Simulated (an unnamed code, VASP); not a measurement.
## HfO2 in two plane-wave programs

One calculation is typed for both programs; each brings its own data sets. How far apart do they land? The cell is taken from a series of runs on this material, whose earlier steps may have relaxed, scaled, displaced or heated it; both programs get it as it stands.

Method: plane waves, with VASP 6.6.1 beside it; LDA, in the unnamed code.

### Step 1. The structure

It takes space group R-3m (No. 166, trigonal). Conventional cell: a = 3.607 Å, b = 3.607 Å, c = 8.460 Å, α = 90.00°, β = 90.00°, γ = 120.00°. Nearest to O lie 4 Hf at 2.14 to 2.19 Å. Nearest to Hf lie 8 O at 2.14 to 2.19 Å. Farther neighbours and most contacts between anions are not listed.

### Step 2. The unnamed code: zone-centre phonons, LDA, pair 1

The unnamed code runs on its PAW soft_1 files.

Second derivatives magnify differences that forces hide, and they need a tight electronic threshold.

Contents of input.yaml:

```yaml
crystal:
  lattice:
    - [-0.0725029193, 2.4783806555, 2.4783806555]
    - [2.4783806555, -0.0725029193, 2.4783806555]
    - [2.4783806555, 2.4783806555, -0.0725029193]
  atoms:
    - { symbol: O, position: [0.2525919041, 0.2525919041, 0.2525919041] }
    - { symbol: O, position: [0.7474080959, 0.7474080959, 0.7474080959] }
    - { symbol: Hf, position: [0.0, 0.0, 0.0] }
kpoints:
  mp_grid: { grid: [8, 8, 8] }
hamiltonian:
  xc: lda
  pseudopotentials: { kind: paw, paw: { folder: soft_1 }, xc_functional: pbe }
scf:
  occupations: { method: fixed }
output:
  eigenvalues: true
phonons:
  method: dfpt
  dielectric: true
  rigid_motions: translations
```

On the command line:

```
> dft run input.yaml --threads 8 --pin off --max-ram 20480MiB --backend cpu --events-out ev --progress --plain --runs-dir out
```

Numbers of over 12 decimals in the logs are rounded to 6 here.

Output:

```text
Engine: dft, aarch64-unknown-linux-gnu
Pseudopotentials: kind: paw
Pseudopotential: O, paw, valence charge 6, recommended cutoff 420 eV (normal), soft_1/O.paw
Pseudopotential: Hf, paw, valence charge 26, recommended cutoff 420 eV (normal), soft_1/Hf.paw
Functional definition: SPW92
  exchange = slater_x
  correlation = pw_c
Crystal: 3 atoms, lattice volume = 31.782 Å³
Basis set: ecut = 420 eV, 615 PW (Γ), exchange–correlation on 48×48×48 points (8 copies of the dense FFT grid, shifted against one another)
Bands: 23, of which v1, the nominal top of the filled ones, is band 19 counted from 1 (18 counted from 0)
Symmetry: 12 space group operations
k-points: 150 of 512 (irreducible under 2 space group operations, time reversal used)
Non-local potential: O, projectors of the file, l = 0: 2, l = 1: 2, l = 2: 1
Non-local potential: Hf, projectors of the file, l = 0: 3, l = 1: 2, l = 2: 2, l = 3: 3
PAW form: soft (Blöchl's): semilocal exchange-correlation on the pseudo side does not see the compensation charge
PAW frozen core: O, regenerated for the run's functional, and the local potential with it (the file was generated under x = pbe(κ = 0.804, μ = 0.219515), c = pbe(β = 0.066725))
PAW frozen core: Hf, regenerated for the run's functional, and the local potential with it (the file was generated under x = pbe(κ = 0.804, μ = 0.219515), c = pbe(β = 0.066725))
PAW one-centre angular grid: O, 110 points (default); XC on 64 Gauss nodes
PAW one-centre angular grid: Hf, 590 points (default); XC on 64 Gauss nodes
Initial density: superposition of atomic densities (chi_scale 0.1, normalization cell, long waves kept (reshape's long-wave potential 0.00 eV rms))
Initial wavefunctions: pseudopotential atomic-orbital guess
Functional: x = slater, c = lda
SCF iter   1: F=—  HF=-16594.287461 eV  |F-HF|=—  |Δ(HF+E_count)|=         —  Δρ=9.07e-2  dr2=1.99e0  ethr=3.10e-3  ⟨swp⟩=4.1  Hψ=11364  notcnv=0  defer=294
preconditioner: auto → none  [insulator: Δε(μ)=3.032 eV  Ē_g=19.318 eV  n_scr=14 (ndim 8)  ℏωp=39.5 eV  f_vac=0.000  ε∞_Penn≈5.2]
SCF iter   2: F=—  HF=-16593.710672 eV  |F-HF|=—  |Δ(HF+E_count)|=   5.77e-1  Δρ=3.80e-2  dr2=4.01e-1  ethr=3.10e-3  ⟨swp⟩=2.3  Hψ=8131  notcnv=0  defer=265
SCF iter   3: F=—  HF=-16593.614113 eV  |F-HF|=—  |Δ(HF+E_count)|=   9.66e-2  Δρ=2.59e-2  dr2=1.15e-1  ethr=1.06e-3  ⟨swp⟩=2.0  Hψ=5994  notcnv=0  defer=300
SCF iter   4: F=—  HF=-16593.593451 eV  |F-HF|=—  |Δ(HF+E_count)|=   2.07e-2  Δρ=7.03e-3  dr2=6.24e-3  ethr=3.02e-4  ⟨swp⟩=2.3  Hψ=5641  notcnv=0  defer=300
SCF iter   5: F=—  HF=-16593.595147 eV  |F-HF|=—  |Δ(HF+E_count)|=   1.70e-3  Δρ=2.89e-3  dr2=9.12e-4  ethr=1.64e-5  ⟨swp⟩=2.1  Hψ=6794  notcnv=0  defer=300
SCF iter   6: F=—  HF=-16593.595381 eV  |F-HF|=—  |Δ(HF+E_count)|=   2.33e-4  Δρ=3.38e-4  dr2=1.16e-5  ethr=2.40e-6  ⟨swp⟩=2.0  Hψ=5691  notcnv=0  defer=298
SCF iter   7: F=—  HF=-16593.595392 eV  |F-HF|=—  |Δ(HF+E_count)|=   1.17e-5  Δρ=2.22e-5  dr2=6.76e-8  ethr=3.06e-8  ⟨swp⟩=2.6  Hψ=5816  notcnv=0  defer=1
SCF iter   8: F=—  HF=-16593.595393 eV  |F-HF|=—  |Δ(HF+E_count)|=   5.75e-7  Δρ=4.10e-6  dr2=3.22e-9  ethr=1.78e-10  ⟨swp⟩=2.3  Hψ=6529  notcnv=0
SCF iter   9: F=-16593.595393 eV  HF=-16593.595393 eV  |F-HF|=2.18e-11  |Δ(HF+E_count)|=  7.75e-10  Δρ=7.59e-7  dr2=5.95e-11  ethr=1.00e-12  ⟨swp⟩=7.7  Hψ=26888  notcnv=0
SCF 1 converged in 9 iterations: F = -16593.595393 eV  dr2 = 5.95e-11
  greatest PAW one-centre occupation: 0.999 electrons in one spin orbital (limit 2), on the Hf atom at site 2 (counted from 0), in its partial waves of l = 3
NSCF: frozen V_eff on 5 k-points
DFPT response loops at Γ: preconditioner auto → none (the input reference at scf.mixing.eps_inf says where Resta's filter doesn't serve); β = 0.50; Broyden in place of MSR1
SCF converged after 9 iterations
Free energy (F): -16593.595393 eV
Harris-Foulkes:  -16593.595393 eV  (|F-HF|=2.18e-11)
Internal energy: -16593.595393 eV  (E = F + TS)
E sigma→0 (E₀):  -16593.595393 eV
Fermi energy:    14.900550 eV
--- Per-component energies (eV) ---
  E_band       = 12.013025
  E_kinetic    = 742.322458
  E_local      = -6919.575777  (includes V_loc(G=0)·N_el)
  E_nonlocal   = 187.033738
  E_hartree    = 3299.089807
  E_xc         = -405.425166
  E_vxc        = -436.418065  (∫ρ·V_xc dr)
  E_paw        = -7760.700915  (= ΣΔE_a)
  E_vpaw       = -159.530575  (= ΣTr[D̂ρ^β])
  E_aug_tail   = 0.001742  (compensation charges beyond the density's cutoff)
  E_ewald      = -5738.992210
  E_core_change = 2.650931  (= ΣΔE_core)
  E_smearing   = -0.000000  (= −TS)
  E_closure    = -0.000000  (closes the sum)
  Σ components = -16593.595393   (vs F -16593.595393, Δ=0.00e0)
--- Band table (eV; the first three rows and the last of 150) ---
  k-point 0: bands = [... 15 lower, 9.4155, 14.2072, 14.2987, 14.2987, 18.6457, 18.6457, 20.7095, 25.4514]
  k-point 1: bands = [... 15 lower, 9.7235, 13.8107, 13.9531, 13.9832, 18.9213, 18.9734, 21.3102, 24.6875]
  k-point 2: bands = [... 15 lower, 10.7626, 12.8808, 13.3967, 13.4656, 19.2943, 19.4927, 21.9341, 24.0737]
  k-point 149: bands = [... 15 lower, 11.6685, 12.0891, 13.0491, 13.0491, 19.5145, 19.5145, 22.5239, 23.8373]
--- Phonons (Γ-DFPT): 2 representative perturbations + reference, on 150 of 512 k-points (Σ response iterations 9) ---
  k mesh reduced under 2 symmetry operations, with k and −k counted as one. Each operation leaves every solved perturbation unchanged. A smaller set is not considered because the run solves the response to a homogeneous field
  ASR residual: 3.856e-4 → 0.000e0 eV/Å²; symmetrization residual: 1.231e-6 eV/Å²
  ASR residual per site (eV/Å²): 1.82e-4 1.82e-4 3.86e-4
  Γ frequencies (cm⁻¹): 0.00 0.00 0.00 213.98 213.98 265.67 579.26 579.26 589.13
  ε∞ (high-frequency dielectric tensor):
        5.407839     0.030280     0.030280
        0.030280     5.407839     0.030280
        0.030280     0.030280     5.407839
  ε⁰ (static dielectric tensor: ions relaxed, cell fixed):
       39.472145    -3.866913    -3.866913
       -3.866913    39.472145    -3.866913
       -3.866913    -3.866913    39.472145
  ε⁰ − ε∞ (ionic part):
       34.064306    -3.897193    -3.897193
       -3.897193    34.064306    -3.897193
       -3.897193    -3.897193    34.064306
  softest optical mode at Γ: 213.98 cm⁻¹; the repairs (sum rule, projections) moved no ω² at Γ by more than (1.85 cm⁻¹)²
  Born effective charges Z* (e; rows j = field, columns β = displacement):
    site 0:
        -2.78984   -0.03019   -0.03019
        -0.03019   -2.78984   -0.03019
        -0.03019   -0.03019   -2.78984
    site 1:
        -2.78984   -0.03019   -0.03019
        -0.03019   -2.78984   -0.03019
        -0.03019   -0.03019   -2.78984
    site 2:
         5.57968    0.06038    0.06038
         0.06038    5.57968    0.06038
         0.06038    0.06038    5.57968
  Z* charge neutrality: 1.909e-5 e pre-enforcement
  k-mesh period / interband length: 28.0 Å / 1.36 Å = 20.55 at k = (0.0000, 0.0000, 0.0000), direct gap 4.347 eV — 14 or more, which is no proof of convergence
  optical modes at Γ without the LO–TO term, one row a degenerate level:
      ω (cm⁻¹)  modes    IR ((D/Å)²/amu)
        213.98      2            51.8026
        265.67      1            27.6295
        579.26      2             0.0000
        589.13      1             0.0000
  optical modes at Γ + LO–TO along q̂ = [1.0000, 0.0000, 0.0000]:
      ω (cm⁻¹)  modes    IR ((D/Å)²/amu)
        213.98      1            25.9013
        248.04      1            26.9673
[...]
optical modes at Γ + LO–TO along q̂ = [0.0000, 1.0000, 0.0000]:
      ω (cm⁻¹)  modes    IR ((D/Å)²/amu)
[...]
579.26      2             0.0000
        589.13      1             0.0000
        619.21      1            26.5635
  optical modes at Γ + LO–TO along q̂ = [0.0000, 0.0000, 1.0000]:
      ω (cm⁻¹)  modes    IR ((D/Å)²/amu)
        213.98      1            25.9013
        248.04      1            26.9673
        579.26      2             0.0000
        589.13      1             0.0000
        619.21      1            26.5635
```

Wall time 17 s (8 threads of Arm Neoverse N1, shared host); peak memory 0.73 GiB.

(Continued in part 2 of 3.)

[Lines on the potential files, build, host, timing and source positions are cut from VASP's logs without a mark.]

[Logs are printed without paths, hosts, clocks, repeated set-up lines and the standing remarks that a program may print on its own settings, such as how far it seeks lower states.]

[Hosts, paths, dates, database ids (printed as entryN), source tags and the programs' standing remarks are cut or masked in the printed files.]

[VASP runs that did not converge can be left out without a line of their own.]
